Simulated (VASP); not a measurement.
# LaRh3C (Pm-3m) in VASP: relaxation of cell and atoms with r2SCAN

Aim: the relaxation of cell and atoms of LaRh3C with r2SCAN.

Everything below comes from runs of VASP 6.6.1. Logs are shortened: lines on timing, memory, paths and dates and some standing lists are left out, and cuts for length are marked.

### 1 The cell of the first run

Symmetry: Pm-3m, No. 221, cubic system. Conventional cell: a = 4.253 Å, b = 4.253 Å, c = 4.253 Å, α = 90.00°, β = 90.00°, γ = 90.00°. Within 4.0 Å of La (site symmetry m-3m) lie 12 Rh at 3.01 Å and 8 C at 3.68 Å. Rh (site symmetry 4/mmm) has 2 C at 2.13 Å within 2.8 Å. Within 2.8 Å of C (site symmetry m-3m) lie 6 Rh at 2.13 Å.

### 2 Relaxation of cell and atoms, r2SCAN

The input, POSCAR:

```
LaRh3C
1.0
    4.2527467423      0.0000000000      0.0000000000
    0.0000000000      4.2527467423      0.0000000000
    0.0000000000      0.0000000000      4.2527467423
La Rh C
1 3 1
Direct
    0.5000000000      0.5000000000      0.5000000000
    0.5000000000      0.0000000000      0.0000000000
    0.0000000000      0.5000000000      0.0000000000
    0.0000000000      0.0000000000      0.5000000000
    0.0000000000      0.0000000000      0.0000000000
```

The input, INCAR.step1:

```
SYSTEM = LaRh3C
ALGO = Normal ; EDIFF = 1E-4
ENCUT = 600 ; GGA = PE
ISMEAR = 0 ; LASPH = .True.
LCHARG = .False. ; LREAL = .False.
LWAVE = .True. ; NELM = 100
PREC = Accurate ; SIGMA = 0.1
```

The input, INCAR.step2:

```
SYSTEM = LaRh3C
ALGO = Normal ; EDIFF = 1E-6
EDIFFG = -0.005 ; ENCUT = 600
IBRION = 2 ; ISIF = 3
ISMEAR = 0 ; ISTART = 1
LASPH = .True. ; LCHARG = .False.
LMIXTAU = .True. ; LREAL = .False.
LWAVE = .False. ; METAGGA = R2SCAN
NELM = 100 ; NSW = 70
PREC = Accurate ; SIGMA = 0.1
```

The input, KPOINTS:

```
k-points
0
Gamma
  8 8 8
  0 0 0
```

Potentials or basis: VASP PAW PBE potentials, release 64 (La, Rh_pv, C).

Launch:

```sh
$ cat potpaw_PBE.64/La/POTCAR potpaw_PBE.64/Rh_pv/POTCAR potpaw_PBE.64/C/POTCAR > POTCAR
$ cp INCAR.step1 INCAR
$ mpirun -np 1 vasp_std > vasp.out
$ cp INCAR.step2 INCAR
$ mpirun -np 1 vasp_std > vasp.out
```

OUTCAR:

```text
SYSTEM = LaRh3C
   EDIFF = 1E-6
   EDIFFG = -0.005
   ENCUT = 600
   IBRION = 2
   ISIF = 3
   ISMEAR = 0
   ISTART = 1
   LASPH = .True.
   LREAL = .False.
   METAGGA = R2SCAN
   NELM = 100
   NSW = 70
   PREC = Accurate

 ion  position               nearest neighbor table
   1  0.500  0.500  0.500-   2 3.01   3 3.01   4 3.01   2 3.01   3 3.01   2 3.01   4 3.01   2 3.01
                             3 3.01   4 3.01   3 3.01   4 3.01
   2  0.500  0.000  0.000-   5 2.13   5 2.13   4 3.01   1 3.01   1 3.01   4 3.01   1 3.01   3 3.01
                             1 3.01   3 3.01   4 3.01   3 3.01   4 3.01   3 3.01
   3  0.000  0.500  0.000-   5 2.13   5 2.13   4 3.01   1 3.01   1 3.01   4 3.01   2 3.01   4 3.01
                             2 3.01   4 3.01   1 3.01   2 3.01   1 3.01   2 3.01
   4  0.000  0.000  0.500-   5 2.13   5 2.13   3 3.01   1 3.01   2 3.01   3 3.01   2 3.01   1 3.01
                             3 3.01   3 3.01   1 3.01   2 3.01   2 3.01   1 3.01
   5  0.000  0.000  0.000-   2 2.13   3 2.13   4 2.13   4 2.13   3 2.13   2 2.13

  LATTYP: Found a simple cubic cell.
 ALAT       =     4.2527467423

  Lattice vectors:

 A1 = (   4.2527467423,   0.0000000000,   0.0000000000)
 A2 = (   0.0000000000,   4.2527467423,   0.0000000000)
 A3 = (   0.0000000000,   0.0000000000,   4.2527467423)

Analysis of symmetry for initial positions (statically):
=====================================================================
 Subroutine PRICEL returns:
 Original cell was already a primitive cell.

 Routine SETGRP: Setting up the symmetry group for a
 simple cubic supercell.

 Subroutine GETGRP returns: Found 48 space group operations
 (whereof 48 operations were pure point group operations)
 out of a pool of 48 trial point group operations.

The static configuration has the point symmetry O_h .

Analysis of symmetry for dynamics (positions and initial velocities):
=====================================================================
 Subroutine PRICEL returns:
 Original cell was already a primitive cell.

 Routine SETGRP: Setting up the symmetry group for a
 simple cubic supercell.

 Subroutine GETGRP returns: Found 48 space group operations
 (whereof 48 operations were pure point group operations)
 out of a pool of 48 trial point group operations.

The dynamic configuration has the point symmetry O_h .

 Subroutine INISYM returns: Found 48 space group operations
 (whereof 48 operations are pure point group operations),
 and found     1 'primitive' translations

[... 112 lines left out ...]
   NUPDOWN=      -1.0000    fix difference up-down
   EMIN   =  10.00;   EMAX   =-10.00  energy-range for DOS
   EFERMI =   0.00;   METHOD = LEGACY
   ISMEAR =     0;   SIGMA  =   0.10  broadening in eV -4-tet -1-fermi 0-gaus
   EFERMI_NEDOS =   21; number of points for ismear=-14 and -15
   IALGO  =     38    algorithm
   IMIX   =      4    mixing-type and parameters
     AMIX     =   0.40;   BMIX     =  1.00
     AMIX_MAG =   1.60;   BMIX_MAG =  1.00
  volume/ion in A,a.u.               =      15.38       103.81
  Fermi-wavevector in a.u.,A,eV,Ry     =   1.507032  2.847877 30.900798  2.271145
  Thomas-Fermi vector in A             =   2.617671
   LORBIT       =      0    0 simple, 1 ext, 2 COOP (PROOUT), +10 PAW based schemes
   METAGGA = R2SCAN    functional components
   LHFCALC =     F    Hartree Fock is set to
   AEXX    =    0.0000 exact exchange contribution
   IVDW    =     0    specifies the selected vdW correction
   LEPSILON=     F    determine dielectric tensor
   LRPA    =     F    only Hartree local field effects (RPA)
 conjugate gradient relaxation of ions
 non-spin polarized calculation
 Gauss-broadening in eV      SIGMA  =   0.10
  energy-cutoff  :      600.00
  volume of cell :       76.91
 maximum number of plane-waves:      2612
 NGX is ok and might be reduce to    36
   NGX = 17   NGY = 17   NGZ = 17

--------------------------------------- Ionic step        1  -------------------------------------------

 number of electron      59.9999980 magnetization

 Free energy of the ion-electron system (eV)
  ---------------------------------------------------
  ext. energy  EPLUGINS =         0.00000000
  ---------------------------------------------------
  free energy    TOTEN  =      -114.20514712 eV

  energy without entropy =     -114.20051185  energy(sigma->0) =     -114.20282948

------------------------ aborting loop because EDIFF is reached ----------------------------------------

  FORCE on cell =-STRESS in cart. coord.  units (eV):
  Direction    XX          YY          ZZ          XY          YZ          ZX
  --------------------------------------------------------------------------------------
  -------------------------------------------------------------------------------------
  Total       -1.0971816     -1.0971816     -1.0971816      0.0000000      0.0000000      0.0000000
  in kB      -22.8549633    -22.8549633    -22.8549633      0.0000000      0.0000000      0.0000000
  external PRESSURE =     -22.8549633 kB  Pullay stress =       0.0000000 kB
[... 65 lines left out ...]
--------------------------------------- Ionic step        3  -------------------------------------------

 number of electron      59.9999980 magnetization

 Free energy of the ion-electron system (eV)
  ---------------------------------------------------
  ext. energy  EPLUGINS =         0.00000000
  ---------------------------------------------------
  free energy    TOTEN  =      -114.21193747 eV

  energy without entropy =     -114.20731296  energy(sigma->0) =     -114.20962522

 E-fermi :  11.1585     XC(G=0): -13.6002

 val. band max:       11.1528002092   @ k =   0.2500   0.0000   0.0000
 cond. band min:      11.1618697826   @ k =   0.1250   0.1250   0.0000
 fundamental gap:      0.0090695735
 Fermi energy:        11.1585342335

 k-point     1 :       0.0000    0.0000    0.0000
  band No.  band energies     occupation
      1     -37.1048      2.00000
      2     -37.1048      2.00000
      3     -37.1048      2.00000
      4     -36.6052      2.00000
      5     -36.6052      2.00000
      6     -36.6052      2.00000
[... 925 lines left out ...]
     35      14.1854      0.00000
     36      14.4391      0.00000

 [... further k-points ...]

------------------------ aborting loop because EDIFF is reached ----------------------------------------

  FORCE on cell =-STRESS in cart. coord.  units (eV):
  Direction    XX          YY          ZZ          XY          YZ          ZX
  --------------------------------------------------------------------------------------
  -------------------------------------------------------------------------------------
  Total       -0.0051523     -0.0051523     -0.0051523     -0.0000000     -0.0000000      0.0000000
  in kB       -0.1086484     -0.1086484     -0.1086484     -0.0000000     -0.0000000      0.0000000
  external PRESSURE =      -0.1086484 kB  Pullay stress =       0.0000000 kB
[... 20 lines left out ...]
  FREE ENERGIE OF THE ION-ELECTRON SYSTEM (eV)
  ---------------------------------------------------
  free  energy   TOTEN  =      -114.2119374714 eV

  energy  without entropy=     -114.2073129625  energy(sigma->0) =     -114.20962522

 reached required accuracy - stopping structural energy minimisation
```

OSZICAR.step1:

```text
N       E                     dE             d eps       ncg     rms          rms(c)
DAV:   1     0.701169781499E+03    0.70117E+03   -0.35399E+04  3224   0.292E+03
DAV:   2     0.585433288861E+02   -0.64263E+03   -0.62034E+03  2576   0.580E+02
DAV:   3    -0.300252408447E+02   -0.88569E+02   -0.83374E+02  3536   0.175E+02
DAV:   4    -0.398305749052E+02   -0.98053E+01   -0.95779E+01  4552   0.613E+01
DAV:   5    -0.403503649240E+02   -0.51979E+00   -0.51051E+00  4264   0.930E+00    0.211E+01
DAV:   6    -0.388737499022E+02    0.14766E+01   -0.47501E+01  3672   0.442E+01    0.902E+00
DAV:   7    -0.377686602733E+02    0.11051E+01   -0.91237E+00  4084   0.244E+01    0.550E+00
DAV:   8    -0.377930684398E+02   -0.24408E-01   -0.11817E+00  4236   0.671E+00    0.221E+00
DAV:   9    -0.377544125762E+02    0.38656E-01   -0.18071E-01  3920   0.307E+00    0.388E-01
DAV:  10    -0.377550038304E+02   -0.59125E-03   -0.22269E-02  4000   0.108E+00    0.108E-01
DAV:  11    -0.377553791307E+02   -0.37530E-03   -0.15774E-03  3608   0.197E-01    0.834E-02
DAV:  12    -0.377554053839E+02   -0.26253E-04   -0.96293E-05  2164   0.787E-02
   1 F= -.37755405E+02 E0= -.37753046E+02  d E =-.471818E-02
```

It took 7.9 min on 1 thread of Intel Xeon 6975P-C (Granite Rapids), shared host; peak memory 0.32 GiB.

Results:

```
Free energy                           : -114.2119 eV
Relaxed volume                        : 15.20 Å³/atom
Relaxed cell                          : a = 4.235 Å, b = 4.235 Å, c = 4.235 Å, α = 90.00°, β = 90.00°, γ = 90.00°
Space group after relaxing (to 0.1 Å) : Pm-3m (No. 221)
Energy gained by relaxing             : 1.4 meV/atom
Ionic steps                           : 3
Pressure after relaxing               : 0.0 GPa
Band gap on the k mesh                : zero (bands 30 and 31 overlap by 1.66 eV)
```

The path:
```
step  energy change (eV)  largest force (eV/Å)  pressure (GPa)  volume (Å³)
   1              0.0000                0.0000           -2.29        76.91
   2              0.0111                0.0000            3.96        74.50
   3             -0.0068                0.0000           -0.01        75.98
```

Final structure:
```cif
data_structure
_symmetry_space_group_name_H-M 'P 1'
_symmetry_Int_Tables_number 1
_cell_length_a 4.2354
_cell_length_b 4.2354
_cell_length_c 4.2354
_cell_angle_alpha 90.000
_cell_angle_beta 90.000
_cell_angle_gamma 90.000
_cell_volume 75.98
loop_
_atom_site_label
_atom_site_type_symbol
_atom_site_fract_x
_atom_site_fract_y
_atom_site_fract_z
_atom_site_occupancy
La1 La 0.50000 0.50000 0.50000 1
Rh1 Rh 0.50000 0.00000 0.00000 1
Rh2 Rh 0.00000 0.50000 0.00000 1
Rh3 Rh 0.00000 0.00000 0.50000 1
C1 C 0.00000 0.00000 0.00000 1
```

Caveat: the PAW data sets were made with another functional, which shifts forces and pressure a little; spin-orbit coupling is left out, which moves the levels of the heavy elements.
